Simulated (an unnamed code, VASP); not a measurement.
## ZrRh3: VASP beside the unnamed code

```
Zr Rh
1.0
     3.92000    0.00000    0.00000
     0.00000    3.92000    0.00000
     0.00000    0.00000    3.92000
Zr Rh
1 3
Cartesian
  0.0000 0.0000 0.0000
  0.0000 1.9600 1.9600
  1.9600 0.0000 1.9600
  1.9600 1.9600 0.0000
```

Alike in both runs: task single point; functional PBE; k mesh 9 × 9 × 9; occupations fermi-dirac, width 0.08 eV; no spin polarisation.

|  | VASP | unnamed code |
| --- | --- | --- |
| version | VASP 6.6.1 | unnamed code |
| potentials or method | VASP PAW PBE potentials, release 64 (Zr_sv, Rh_pv), cutoff 520 eV | all-electron LAPW, scalar-relativistic |

```csv
,VASP,unnamed code,unnamed code less VASP
pressure (GPa),6.3,6.2,-0.12
```

The unnamed code ran all-electron here, so the differences hold the error of VASP's frozen core and of both bases.

How long it took:

- unnamed code: 118 s of wall time on 1 thread of an Arm Neoverse V2, started by `dft run input.yaml --threads 1 --pin off --max-ram 3072MiB --backend cpu --events-out ev --progress --plain --runs-dir out`.

Each time is that of a single run on a host shared with other jobs, which can slow it. A run may also have computed things that aren't shown. The unnamed code was a development build. These times show the scale of the cost.
